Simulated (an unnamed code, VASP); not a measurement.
# HgBr (Kuzminite): VASP beside the unnamed code

One calculation is typed for both programs; each brings its own data sets. How far apart do they land? The cell is taken from a series of runs on this material, whose earlier steps may have relaxed, scaled, displaced or heated it; both programs get it as it stands.

Main program and level: unnamed code; plane waves, with VASP 6.6.1 beside it; PBEsol, spin-orbit coupling.

## Step 1: Set-up

It takes space group I4/mmm (No. 139, tetragonal). Conventional cell: a = 4.613 Å, b = 4.613 Å, c = 11.172 Å, α = 90.00°, β = 90.00°, γ = 90.00°. Nearest to Hg lie 5 Br at 2.56 to 3.29 Å and 1 Hg at 2.58 Å. Br has 5 Hg at 2.56 to 3.29 Å nearest. Farther neighbours and most contacts between anions are not listed.

Structure file:

```xyz
4
Lattice="-2.3063 2.3063 5.5862 2.3063 -2.3063 5.5862 2.3063 2.3063 -5.5862" Properties=species:S:1:pos:R:3 pbc="T T T"
Hg    0.0000    0.0000    1.2899
Hg    0.0000    0.0000    9.8825
Br    0.0000    0.0000    3.8540
Br    0.0000    0.0000    7.3184
```

## Step 2: VASP: relaxation of cell and atoms, PBEsol, spin-orbit coupling

The relaxed volume is the usual yardstick between codes: in a stiff, nearly cubic crystal its relative difference is about their pressure difference at one cell divided by the bulk modulus.

Lines of VASP's logs that name or quote its potential files are left out.

File INCAR:

```
SYSTEM = HgBr
PREC = Accurate
ENCUT = 500
EDIFF = 1E-07
NELM = 200
ISMEAR = 0
SIGMA = 0.01
LREAL = .FALSE.
ALGO = Normal
GGA = PS
LNONCOLLINEAR = .TRUE.
MAGMOM = 0 0 0 0 0 0 0 0 0 0 0 0
NBANDS = 50
GGA_COMPAT = .FALSE.
LASPH = .TRUE.
LSORBIT = .TRUE.
LORBIT = 11
LWAVE = .FALSE.
LCHARG = .FALSE.
ISIF = 3
IBRION = 2
NSW = 80
EDIFFG = -0.005
NELMIN = 4
EFERMI = MIDGAP
KPAR = 2
```

File POSCAR:

```
HgBr
1.0
   -2.3062800000      2.3062800000      5.5862050000
    2.3062800000     -2.3062800000      5.5862050000
    2.3062800000      2.3062800000     -5.5862050000
Hg Br
2 2
Direct
    0.1154547676      0.1154547676      0.0000000000
    0.8845452324      0.8845452324      0.0000000000
    0.3449585184      0.3449585184      0.0000000000
    0.6550414816      0.6550414816      0.0000000000
```

File KPOINTS:

```
Automatic mesh
0
Gamma
8 8 8
0 0 0
```

The projector-augmented-wave data sets are Hg and Br (PBE family, release 64).

Run with:

```bash
$ mpirun -np 2 vasp_ncl
```

Numbers of over 12 decimals in the logs are rounded to 6 here.

Output:

```text
[banner, memory and clock lines left out]
running    2 mpi-ranks, on    1 nodes
 distrk:  each k-point on    1 cores,    2 groups
 distr:  one band on    1 cores,    1 groups

 POSCAR found type information on POSCAR HgBr
 POSCAR found :  2 types and       4 ions
|                                                                             |
|               ----> ADVICE to this user running VASP <----                  |
|                                                                             |
|     You enforced a specific xc type in the INCAR file but a different       |
|     [... a line on the potential file left out ...]
|     I HOPE YOU KNOW WHAT YOU ARE DOING!                                     |
|                                                                             |

 LDA part: xc-table for (Slater+PW92), standard interpolation
 POSCAR, INCAR and KPOINTS ok, starting setup
 FFT: planning ... GRIDC
 FFT: planning ... GRID_SOFT
 FFT: planning ... GRID
 WAVECAR not read
 entering main loop
       N       E                     dE             d eps       ncg     rms          rms(c)
DAV:   1     0.279597577442E+03    0.27960E+03   -0.17099E+04  5900   0.132E+03
DAV:   2     0.129738033540E+02   -0.26662E+03   -0.25363E+03  6568   0.321E+02
DAV:   3    -0.731304618366E+01   -0.20287E+02   -0.20064E+02  6960   0.845E+01
DAV:   4    -0.758310054392E+01   -0.27005E+00   -0.26951E+00  6552   0.956E+00
DAV:   5    -0.758510142543E+01   -0.20009E-02   -0.20001E-02  6676   0.818E-01    0.110E+01
DAV:   6    -0.698705955763E+01    0.59804E+00   -0.98043E-01  7020   0.134E+01    0.807E+00
DAV:   7    -0.697079538836E+01    0.16264E-01   -0.64851E-01  6334   0.490E+00    0.349E+00
DAV:   8    -0.696241588532E+01    0.83795E-02   -0.97275E-02  6410   0.325E+00    0.136E+00
DAV:   9    -0.696256224840E+01   -0.14636E-03   -0.59304E-03  6228   0.400E-01    0.273E-01
DAV:  10    -0.696207435857E+01    0.48789E-03   -0.35470E-03  6952   0.675E-01    0.907E-02
DAV:  11    -0.696208488551E+01   -0.10527E-04   -0.62878E-04  6208   0.251E-01    0.502E-02
DAV:  12    -0.696209230253E+01   -0.74170E-05   -0.40040E-05  6266   0.415E-02    0.217E-02
DAV:  13    -0.696209234236E+01   -0.39831E-07   -0.10052E-05  6420   0.199E-02    0.959E-03
DAV:  14    -0.696209241372E+01   -0.71358E-07   -0.85859E-07  6190   0.604E-03
   1 F= -.69620924E+01 E0= -.69620924E+01  d E =-.696209E+01  mag=     0.0000    -0.0000     0.0000
[... from here on, the cycles between the ionic steps are left out ...]
   2 F= -.69621516E+01 E0= -.69621516E+01  d E =-.591391E-04  mag=     0.0000    -0.0000    -0.0000
   3 F= -.69622086E+01 E0= -.69622086E+01  d E =-.116164E-03  mag=     0.0000    -0.0000     0.0000
   4 F= -.69622086E+01 E0= -.69622086E+01  d E =-.116138E-03  mag=    -0.0000     0.0000     0.0000
   5 F= -.69622348E+01 E0= -.69622348E+01  d E =-.262417E-04  mag=    -0.0000     0.0000     0.0000
   6 F= -.69622421E+01 E0= -.69622421E+01  d E =-.335737E-04  mag=    -0.0000     0.0000    -0.0000
   7 F= -.69622422E+01 E0= -.69622422E+01  d E =-.336473E-04  mag=    -0.0000     0.0000    -0.0000
   8 F= -.69622445E+01 E0= -.69622445E+01  d E =-.359207E-04  mag=     0.0000    -0.0000    -0.0000
 curvature:  -0.50 expect dE=-0.139E-04 dE for cont linesearch -0.690E-07
 trial: gam= 0.70673 g(F)=  0.217E-04 g(S)=  0.600E-05 ort = 0.237E-05 (trialstep = 0.875E+00)
 search vector abs. value=  0.514E-04
 bond charge predicted
       N       E                     dE             d eps       ncg     rms          rms(c)
DAV:   1    -0.696243303719E+01   -0.18856E-03   -0.72169E-03  5912   0.604E-01    0.100E-01
DAV:   2    -0.696228424296E+01    0.14879E-03   -0.45022E-04  6156   0.203E-01    0.304E-02
DAV:   3    -0.696226301803E+01    0.21225E-04   -0.51229E-05  6352   0.508E-02    0.267E-02
DAV:   4    -0.696226080023E+01    0.22178E-05   -0.44598E-06  6320   0.151E-02    0.152E-02
DAV:   5    -0.696226037938E+01    0.42085E-06   -0.14696E-06  6350   0.787E-03    0.397E-03
DAV:   6    -0.696226058836E+01   -0.20898E-06   -0.32529E-07  6234   0.499E-03    0.153E-03
DAV:   7    -0.696226063104E+01   -0.42680E-07   -0.61964E-08  3004   0.193E-03
   9 F= -.69622606E+01 E0= -.69622606E+01  d E =-.161583E-04  mag=    -0.0000     0.0000    -0.0000
 trial-energy change:   -0.000016  1 .order   -0.000017   -0.000026   -0.000007
 step:   1.3181(harm=  1.2304)  dis= 0.00091  next Energy=    -6.962262 (dE=-0.180E-04)
 reached required accuracy - stopping structural energy minimisation
```

OUTCAR, selected parts (step 2):

```text
ion  position               nearest neighbor table
   1  0.115  0.115  0.000-   3 2.56   2 2.58   4 3.29   4 3.29   4 3.29   4 3.29
   2  0.885  0.885  0.000-   4 2.56   1 2.58   3 3.29   3 3.29   3 3.29   3 3.29
   3  0.345  0.345  0.000-   1 2.56   2 3.29   2 3.29   2 3.29   2 3.29
   4  0.655  0.655  0.000-   2 2.56   1 3.29   1 3.29   1 3.29   1 3.29

  LATTYP: Found a body centered tetragonal cell.
 ALAT       =     4.6125600000
 C/A-ratio  =     2.4221712021

 Subroutine GETGRP returns: Found 16 space group operations
 (whereof 16 operations were pure point group operations)

The static configuration has the point symmetry D_4h.

 Found     59 irreducible k-points:

   k-points           NKPTS =     59   k-points in BZ     NKDIM =     59   number of bands    NBANDS=     50

   dimension x,y,z NGX =    48 NGY =   48 NGZ =   48
   dimension x,y,z NGXF=    96 NGYF=   96 NGZF=   96

   ENCUT  =  500.0 eV  36.75 Ry    6.06 a.u.  11.79 11.79 11.79*2*pi/ulx,y,z

   NELECT =      38.0000    total number of electrons

 k-points in reciprocal lattice and weights: Automatic mesh
   0.00000000  0.00000000  0.00000000       0.002
   0.12500000  0.00000000  0.00000000       0.016
   0.25000000  0.00000000  0.00000000       0.016
   0.37500000  0.00000000  0.00000000       0.016
   0.50000000  0.00000000  0.00000000       0.008
   0.12500000  0.12500000  0.00000000       0.016
   0.25000000  0.12500000  0.00000000       0.031
   0.37500000  0.12500000  0.00000000       0.031
   0.50000000  0.12500000  0.00000000       0.031
[...]
-0.37500000 -0.37500000  0.37500000       0.004
   0.50000000  0.50000000  0.50000000       0.002

 average (electrostatic) potential at core
       1 -41.5704       2 -41.5704       3 -64.5422       4 -64.5422

 E-fermi :   1.1914

 k-point     1 :       0.0000    0.0000    0.0000
  band No.  band energies     occupation
    ...
     34      -1.3437      1.00000
     35      -1.2437      1.00000
     36      -1.2437      1.00000
     37      -0.9121      1.00000
     38      -0.9121      1.00000
     39       3.2212      0.00000
     40       3.2212      0.00000
     41       5.5320      0.00000
     42       5.5320      0.00000
     43       6.4772      0.00000
    ...

 k-point     2 :       0.1250    0.0000    0.0000
  band No.  band energies     occupation
    ...
     34      -1.2483      1.00000
     35      -1.0591      1.00000
     36      -1.0591      1.00000
     37      -0.6757      1.00000
     38      -0.6757      1.00000
     39       3.1488      0.00000
     40       3.1488      0.00000
     41       4.9954      0.00000
     42       4.9954      0.00000
     43       5.9691      0.00000
    ...

 k-point     3 :       0.2500    0.0000    0.0000
  band No.  band energies     occupation
    ...
     34      -1.0143      1.00000
     35      -0.8353      1.00000
     36      -0.8353      1.00000
     37      -0.1352      1.00000
     38      -0.1352      1.00000
     39       2.9867      0.00000
     40       2.9867      0.00000
     41       4.1566      0.00000
     42       4.1566      0.00000
     43       5.5382      0.00000
    ...

  Total       -0.0012029     -0.0012029      0.0013140      0.0000000      0.0000000      0.0000000
  in kB       -0.0162479     -0.0162479      0.0177489      0.0000000      0.0000000      0.0000000
  external PRESSURE =      -0.0049156 kB  Pullay stress =       0.0000000 kB

  energy-cutoff  :      500.00
  volume of cell :      118.62
      direct lattice vectors                 reciprocal lattice vectors
    -2.303046386  2.303046386  5.590877776     0.000000000  0.217103747  0.089431395
     2.303046386 -2.303046386  5.590877776     0.217103747  0.000000000  0.089431395
     2.303046386  2.303046386 -5.590877776     0.217103747  0.217103747  0.000000000

 POSITION                                       TOTAL-FORCE (eV/Angst)
 -----------------------------------------------------------------------------------
      2.30305      2.30305     -4.29852         0.000000      0.000000     -0.002378
      0.00000      0.00000      9.88940         0.000000      0.000000      0.002378
      0.00000      0.00000      3.85863        -0.000000     -0.000000      0.004272
      0.00000      0.00000      7.32313        -0.000000     -0.000000     -0.004272
 -----------------------------------------------------------------------------------
    total drift:                                0.000000     -0.000000     -0.000000

  FREE ENERGIE OF THE ION-ELECTRON SYSTEM (eV)
  ---------------------------------------------------
  free  energy   TOTEN  =        -6.9622606310 eV

  energy  without entropy=       -6.9622606310  energy(sigma->0) =       -6.96226063

 reached required accuracy - stopping structural energy minimisation

 Spin-Orbit-Coupling matrix elements
 Ion:    1  E_soc:     -0.5184600
 Ion:    2  E_soc:     -0.5184600
 Ion:    3  E_soc:     -0.0619543
 Ion:    4  E_soc:     -0.0619543

 total charge
# of ion       s       p       d       tot
------------------------------------------
    1        0.805   0.269   9.370  10.444
    2        0.805   0.269   9.370  10.444
    3        1.613   3.174   0.018   4.806
    4        1.613   3.174   0.018   4.806
--------------------------------------------------
tot          4.836   6.886  18.777  30.499

 magnetization (x)
# of ion       s       p       d       tot
------------------------------------------
    1       -0.000   0.000   0.000  -0.000
    2       -0.000   0.000   0.000  -0.000
    3        0.000   0.000   0.000   0.000
    4        0.000   0.000   0.000   0.000
--------------------------------------------------
tot         -0.000   0.000   0.000  -0.000

 magnetization (y)
# of ion       s       p       d       tot
------------------------------------------
    1        0.000  -0.000   0.000   0.000
    2        0.000  -0.000   0.000   0.000
    3       -0.000   0.000  -0.000  -0.000
    4       -0.000   0.000  -0.000  -0.000
--------------------------------------------------
tot          0.000  -0.000  -0.000  -0.000

 magnetization (z)
# of ion       s       p       d       tot
------------------------------------------
    1        0.000   0.000   0.000   0.000
    2        0.000   0.000   0.000   0.000
    3        0.000   0.000   0.000   0.000
    4        0.000   0.000   0.000   0.000
--------------------------------------------------
tot          0.000   0.000   0.000   0.000

[... 3 further parts left out ...]
```

CONTCAR:

```
HgBr
   1.00000000000000
    -2.3030463863349588    2.3030463863349588    5.5908777760973969
     2.3030463863349588   -2.3030463863349588    5.5908777760973969
     2.3030463863349588    2.3030463863349588   -5.5908777760973969
  Hg              Br
     2     2
Direct
     0.1155774074039896    0.1155774074039896    1.0000000000000000
     0.8844225925960104    0.8844225925960104    0.0000000000000000
     0.3450822847240934    0.3450822847240934    0.0000000000000000
     0.6549177152759067    0.6549177152759067    0.0000000000000000
```

[end of part 1 of 2]

[Lines on the potential files, build, host, timing and source positions are cut from VASP's logs without a mark.]

[Logs are printed without paths, hosts, clocks, repeated set-up lines and the standing remarks that a program may print on its own settings, such as how far it seeks lower states.]

[Hosts, paths, dates, database ids (printed as entryN), source tags and the programs' standing remarks are cut or masked in the printed files.]

[VASP runs that did not converge can be left out without a line of their own.]
